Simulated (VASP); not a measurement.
# Ag in VASP: single point with PBE

Aim: the single point of Ag with PBE.

Everything below comes from runs of VASP 6.6.1. Logs are shortened: lines on timing, memory, paths and dates and some standing lists are left out, and cuts for length are marked.

## (1) The cell of the first run

The cell holds a slab with vacuum, 6 atoms: a = 2.889 Å, b = 4.085 Å, c = 23.214 Å, α = 90.00°, β = 90.00°, γ = 135.00°.

## (2) Single point, PBE

Contents of INCAR:

```
SYSTEM = Ag
PREC     = Accurate       ! precision mode
ENCUT    = 520            ! plane-wave cutoff, eV
EDIFF    = 1E-6           ! SCF threshold, eV
ISMEAR   = -1             ! smearing method
SIGMA    = 0.05           ! smearing width, eV
LREAL    = .FALSE.        ! projectors in reciprocal space
LASPH    = .TRUE.         ! aspherical terms in the spheres
NELM     = 60             ! most SCF steps
ALGO     = Normal         ! electronic algorithm
ISIF     = 2              ! what is computed and relaxed
LWAVE    = .FALSE.        ! write WAVECAR
LCHARG   = .TRUE.         ! write CHGCAR
GGA      = PE             ! functional
LELF     = .TRUE.         ! ELF
LVHAR    = .TRUE.       
NBANDS   = 42             ! bands
```

Contents of KPOINTS:

```
Automatic mesh
0
G
  18 18 1
  0 0 0
```

Contents of POSCAR:

```
Ag
1.0
    2.8888847545      0.0000000000      0.0000000000
   -2.8888847545      2.8888847545      0.0000000000
    0.0000000000      0.0000000000     23.2137500000
Ag
6
Direct
    1.0000000000      1.0000000000      0.7249478479
    1.0000000000      0.5000000000      0.6352966912
    1.0000000000      1.0000000000      0.5439987080
    1.0000000000      0.5000000000      0.4560012920
    1.0000000000      1.0000000000      0.3647033088
    1.0000000000      0.5000000000      0.2750521521
```

Potentials or basis: VASP PAW PBE potentials, release 64 (Ag).

Command:

```bash
> cat potpaw_PBE.64/Ag/POTCAR > POTCAR
> mpirun -np 1 vasp_std > vasp.out
```

OUTCAR:

```text
SYSTEM = Ag
   PREC = Accurate
   ENCUT = 520
   EDIFF = 1E-6
   ISMEAR = -1
   LREAL = .FALSE.
   LASPH = .TRUE.
   NELM = 60
   ISIF = 2
   GGA = PE

 ion  position               nearest neighbor table
   1  0.000  0.000  0.725-   2 2.92   2 2.92   2 2.92   2 2.92
   2  0.000  0.500  0.635-   1 2.92   1 2.92   1 2.92   1 2.92   3 2.94   3 2.94   3 2.94   3 2.94

   3  0.000  0.000  0.544-   4 2.89   4 2.89   4 2.89   4 2.89   2 2.94   2 2.94   2 2.94   2 2.94

   4  0.000  0.500  0.456-   3 2.89   3 2.89   3 2.89   3 2.89   5 2.94   5 2.94   5 2.94   5 2.94

   5  0.000  0.000  0.365-   6 2.92   6 2.92   6 2.92   6 2.92   4 2.94   4 2.94   4 2.94   4 2.94

   6  0.000  0.500  0.275-   5 2.92   5 2.92   5 2.92   5 2.92

  LATTYP: Found a simple tetragonal cell.
 ALAT       =     2.8888847545
 C/A-ratio  =     8.0355403461

  Lattice vectors:

 A1 = (   0.0000000000,   2.8888847545,   0.0000000000)
 A2 = (  -2.8888847545,   0.0000000000,   0.0000000000)
 A3 = (   0.0000000000,   0.0000000000,  23.2137500000)

Analysis of symmetry for initial positions (statically):
=====================================================================
 Subroutine PRICEL returns:
 Original cell was already a primitive cell.

 Routine SETGRP: Setting up the symmetry group for a
 simple tetragonal supercell.

 Subroutine GETGRP returns: Found 16 space group operations
 (whereof  8 operations were pure point group operations)
 out of a pool of 16 trial point group operations.

The static configuration has the point symmetry C_4v.
 The point group associated with its full space group is D_4h.

Analysis of symmetry for dynamics (positions and initial velocities):
=====================================================================
 Subroutine PRICEL returns:
 Original cell was already a primitive cell.

 Routine SETGRP: Setting up the symmetry group for a
 simple tetragonal supercell.

 Subroutine GETGRP returns: Found 16 space group operations
 (whereof  8 operations were pure point group operations)
 out of a pool of 16 trial point group operations.

The dynamic configuration has the point symmetry C_4v.
 The point group associated with its full space group is D_4h.

 Subroutine INISYM returns: Found 16 space group operations
 (whereof  8 operations are pure point group operations),
 and found     1 'primitive' translations

----------------------------------------------------------------------------------------

                                     Primitive cell

  volume of cell :     193.7340

  direct lattice vectors                    reciprocal lattice vectors
     2.888884754  0.000000000  0.000000000     0.346154342  0.346154342  0.000000000
    -2.888884754  2.888884754  0.000000000     0.000000000  0.346154342  0.000000000
     0.000000000  0.000000000 23.213750000     0.000000000  0.000000000  0.043077917

  length of vectors
     2.888884754  4.085500000 23.213750000     0.489536164  0.346154342  0.043077917

  position of ions in fractional coordinates (direct lattice)
     0.000000000  0.000000000  0.724947848
     0.000000000  0.500000000  0.635296691
     0.000000000  0.000000000  0.543998708
     0.000000000  0.500000000  0.456001292
     0.000000000  0.000000000  0.364703309
     0.000000000  0.500000000  0.275052152

  ion indices of the primitive-cell ions
   primitive index   ion index
                 1           1
                 2           2
                 3           3
                 4           4
                 5           5
                 6           6

----------------------------------------------------------------------------------------

 KPOINTS: Automatic mesh

Automatic generation of k-mesh.
 Grid dimensions read from file:
 generate k-points for:   18   18    1

 Generating k-lattice:

  Cartesian coordinates                     Fractional coordinates (reciprocal lattice)
     0.019230797  0.019230797  0.000000000     0.055555556  0.000000000  0.000000000
     0.000000000  0.019230797  0.000000000     0.000000000  0.055555556  0.000000000
     0.000000000  0.000000000  0.043077917     0.000000000  0.000000000  1.000000000

  Length of vectors
     0.027196454  0.019230797  0.043077917

  Shift w.r.t. Gamma in fractional coordinates (k-lattice)
     0.000000000  0.000000000  0.000000000

 Subroutine IBZKPT returns following result:
 ===========================================

 Found     55 irreducible k-points:

 Following reciprocal coordinates:
            Coordinates               Weight
  0.000000  0.000000  0.000000      1.000000
  0.055556  0.000000  0.000000      4.000000
  0.111111  0.000000  0.000000      4.000000
  0.166667  0.000000  0.000000      4.000000
  0.222222  0.000000  0.000000      4.000000
  0.277778  0.000000  0.000000      4.000000
[... 16 lines left out ...]
  0.166667  0.111111  0.000000      8.000000
  0.222222  0.111111  0.000000      8.000000
 [... further k-points ...]
   k-points           NKPTS =     55   k-points in BZ     NKDIM =     55   number of bands    NBANDS=     42
   number of dos      NEDOS =    301   number of ions     NIONS =      6
   total plane-waves  NPLWV = 129600
   dimension x,y,z NGX =    24 NGY =   30 NGZ =  180
   dimension x,y,z NGXF=    48 NGYF=   60 NGZF=  360
   ions per type =               6
   NGX,Y,Z   is equivalent  to a cutoff of  13.81, 12.21, 12.89 a.u.
   NGXF,Y,Z  is equivalent  to a cutoff of  27.62, 24.42, 25.78 a.u.
 SYSTEM =  Ag
   PREC   = accura    normal or accurate (medium, high low for compatibility)
   ISTART =      0    job   : 0-new  1-cont  2-samecut
   ICHARG =      2    charge: 1-file 2-atom 10-const
   ISPIN  =      1    spin polarized calculation?
   LNONCOLLINEAR =      F non collinear calculations
   LSORBIT =      F    spin-orbit coupling
   LASPH  =      T    aspherical Exc in radial PAW
   ENCUT  =  520.0 eV  38.22 Ry    6.18 a.u.   5.37  7.60 43.16*2*pi/ulx,y,z
   NELM   =     60;   NELMIN=  2; NELMDL= -5     # of ELM steps
   EDIFF  = 0.1E-05   stopping-criterion for ELM
   LREAL  =      F    real-space projection
   EDIFFG = 0.1E-04   stopping-criterion for IOM
   NSW    =      0    number of steps for IOM
   IBRION =     -1    ionic relax: 0-MD 1-quasi-New 2-CG
   NFREE  =      0    steps in history (QN), initial steepest desc. (CG)
   ISIF   =      2    stress and relaxation
   ISYM   =      2    0-nonsym 1-usesym 2-fastsym
   POTIM  = 0.5000    time-step for ionic-motion
   TEBEG  =    0.0;   TEEND  =   0.0 temperature during run
   PSTRESS=    0.0 pullay stress
   NELECT =      66.0000    total number of electrons
   NUPDOWN=      -1.0000    fix difference up-down
   EMIN   =  10.00;   EMAX   =-10.00  energy-range for DOS
   EFERMI =   0.00;   METHOD = LEGACY
   ISMEAR =    -1;   SIGMA  =   0.05  broadening in eV -4-tet -1-fermi 0-gaus
   EFERMI_NEDOS =   21; number of points for ismear=-14 and -15
   IALGO  =     38    algorithm
   IMIX   =      4    mixing-type and parameters
     AMIX     =   0.40;   BMIX     =  1.00
     AMIX_MAG =   1.60;   BMIX_MAG =  1.00
  volume/ion in A,a.u.               =      32.29       217.90
  Fermi-wavevector in a.u.,A,eV,Ry     =   1.143372  2.160660 17.786891  1.307300
  Thomas-Fermi vector in A             =   2.280067
   LORBIT       =      0    0 simple, 1 ext, 2 COOP (PROOUT), +10 PAW based schemes
   GGA     = PE    functional components
   LHFCALC =     F    Hartree Fock is set to
   AEXX    =    0.0000 exact exchange contribution
   IVDW    =     0    specifies the selected vdW correction
   LEPSILON=     F    determine dielectric tensor
   LRPA    =     F    only Hartree local field effects (RPA)
 non-spin polarized calculation
  energy-cutoff  :      520.00
  volume of cell :      193.73
 maximum number of plane-waves:      5267
 NGX is ok and might be reduce to    24
   NGX = 11   NGY = 15   NGZ = 87

 number of electron      66.0000016 magnetization

 Free energy of the ion-electron system (eV)
  ---------------------------------------------------
  ext. energy  EPLUGINS =         0.00000000
  ---------------------------------------------------
  free energy    TOTEN  =       -15.44870885 eV

  energy without entropy =      -15.43343740  energy(sigma->0) =      -15.44107312

 E-fermi :   2.4582     XC(G=0):  -7.2643

 val. band max:        2.4174419440   @ k =   0.0556   0.3333   0.0000
 cond. band min:       2.4856425422   @ k =   0.0556   0.1667   0.0000
 fundamental gap:      0.0682005982
 Fermi energy:         2.4582030659

 k-point     1 :       0.0000    0.0000    0.0000
  band No.  band energies     occupation
      1      -4.9289      2.00000
      2      -4.2509      2.00000
      3      -3.7660      2.00000
      4      -3.6622      2.00000
      5      -3.5994      2.00000
      6      -3.4238      2.00000
[... 34 lines left out ...]
     41       9.6346      0.00000
     42      11.7004      0.00000

 k-point     2 :       0.0556    0.0000    0.0000
  band No.  band energies     occupation
      1      -4.8041      2.00000
      2      -4.1391      2.00000
      3      -3.6960      2.00000
      4      -3.6036      2.00000
      5      -3.5130      2.00000
      6      -3.3712      2.00000
[... 34 lines left out ...]
     41       9.6956      0.00000
     42      11.7919      0.00000

 k-point     3 :       0.1111    0.0000    0.0000
  band No.  band energies     occupation
      1      -4.4439      2.00000
      2      -3.8234      2.00000
      3      -3.5019      2.00000
      4      -3.4289      2.00000
      5      -3.2765      2.00000
      6      -3.2160      2.00000
[... 34 lines left out ...]
     41       9.8800      0.00000
     42      11.9687      0.00000

 k-point     4 :       0.1667    0.0000    0.0000
  band No.  band energies     occupation
      1      -3.9087      2.00000
      2      -3.3794      2.00000
      3      -3.2397      2.00000
      4      -3.1427      2.00000
      5      -2.9670      2.00000
      6      -2.9573      2.00000
[... 844 lines left out ...]
     41       9.7350      0.00000
     42       9.9713      0.00000

 k-point    23 :       0.1667    0.1111    0.0000
  band No.  band energies     occupation
      1      -3.3715      2.00000
      2      -3.2041      2.00000
      3      -3.0317      2.00000
      4      -3.0288      2.00000
      5      -2.8869      2.00000
      6      -2.7619      2.00000
[... 34 lines left out ...]
     41       8.7115      0.00000
     42       9.7302      0.00000

 k-point    24 :       0.2222    0.1111    0.0000
  band No.  band energies     occupation
      1      -3.1949      2.00000
      2      -3.1498      2.00000
      3      -3.0519      2.00000
      4      -3.0154      2.00000
      5      -2.9248      2.00000
      6      -2.8794      2.00000
[... 34 lines left out ...]
     41       9.5369      0.00000
     42       9.5629      0.00000

 [... further k-points ...]
[... 5 lines left out ...]
  --------------------------------------------------------------------------------------
  -------------------------------------------------------------------------------------
  Total        0.1841878      0.1841878      0.4567255      0.0000000      0.0000000     -0.0000000
  in kB        1.5232306      1.5232306      3.7771143      0.0000000      0.0000000     -0.0000000
  external PRESSURE =       2.2745252 kB  Pullay stress =       0.0000000 kB

 VOLUME and BASIS-vectors are now :
 -----------------------------------------------------------------------------
  energy-cutoff  :      520.00
  volume of cell :      193.73
      direct lattice vectors                 reciprocal lattice vectors
     2.888884754  0.000000000  0.000000000     0.346154342  0.346154342  0.000000000
    -2.888884754  2.888884754  0.000000000     0.000000000  0.346154342  0.000000000
     0.000000000  0.000000000 23.213750000     0.000000000  0.000000000  0.043077917

 POSITION                                       TOTAL-FORCE (eV/Angst)
 -----------------------------------------------------------------------------------
      0.00000      0.00000     16.82876         0.000000     -0.000000     -0.007684
     -1.44444      1.44444     14.74762         0.000000      0.000000      0.019933
      0.00000      0.00000     12.62825         0.000000      0.000000      0.224768
     -1.44444      1.44444     10.58550         0.000000      0.000000     -0.224768
      0.00000      0.00000      8.46613        -0.000000     -0.000000     -0.019933
     -1.44444      1.44444      6.38499        -0.000000      0.000000      0.007684
 -----------------------------------------------------------------------------------
    total drift:                               -0.000000      0.000000      0.000000

  FREE ENERGIE OF THE ION-ELECTRON SYSTEM (eV)
  ---------------------------------------------------
  free  energy   TOTEN  =       -15.4487088513 eV

  energy  without entropy=      -15.4334373969  energy(sigma->0) =      -15.44107312
```

Wall time 5.5 min (1 thread of Intel Xeon 6975P-C (Granite Rapids), shared host); peak memory 0.54 GiB.

What came out:

- Free energy: -15.4487 eV
- Largest force: 0.225 eV/Å
- Band gap on the k mesh: zero (bands 33 and 34 overlap by 6.18 eV)

Forces on the atoms (eV/Å):
```
Ag   0.000  0.000 -0.008
Ag   0.000  0.000  0.020
Ag   0.000  0.000  0.225
Ag   0.000  0.000 -0.225
Ag   0.000  0.000 -0.020
Ag   0.000  0.000  0.008
```

Caveat: there is no dipole correction, which matters where the two faces differ.

The gap in the log of VASP goes by the Fermi energy; the results here count the filled bands.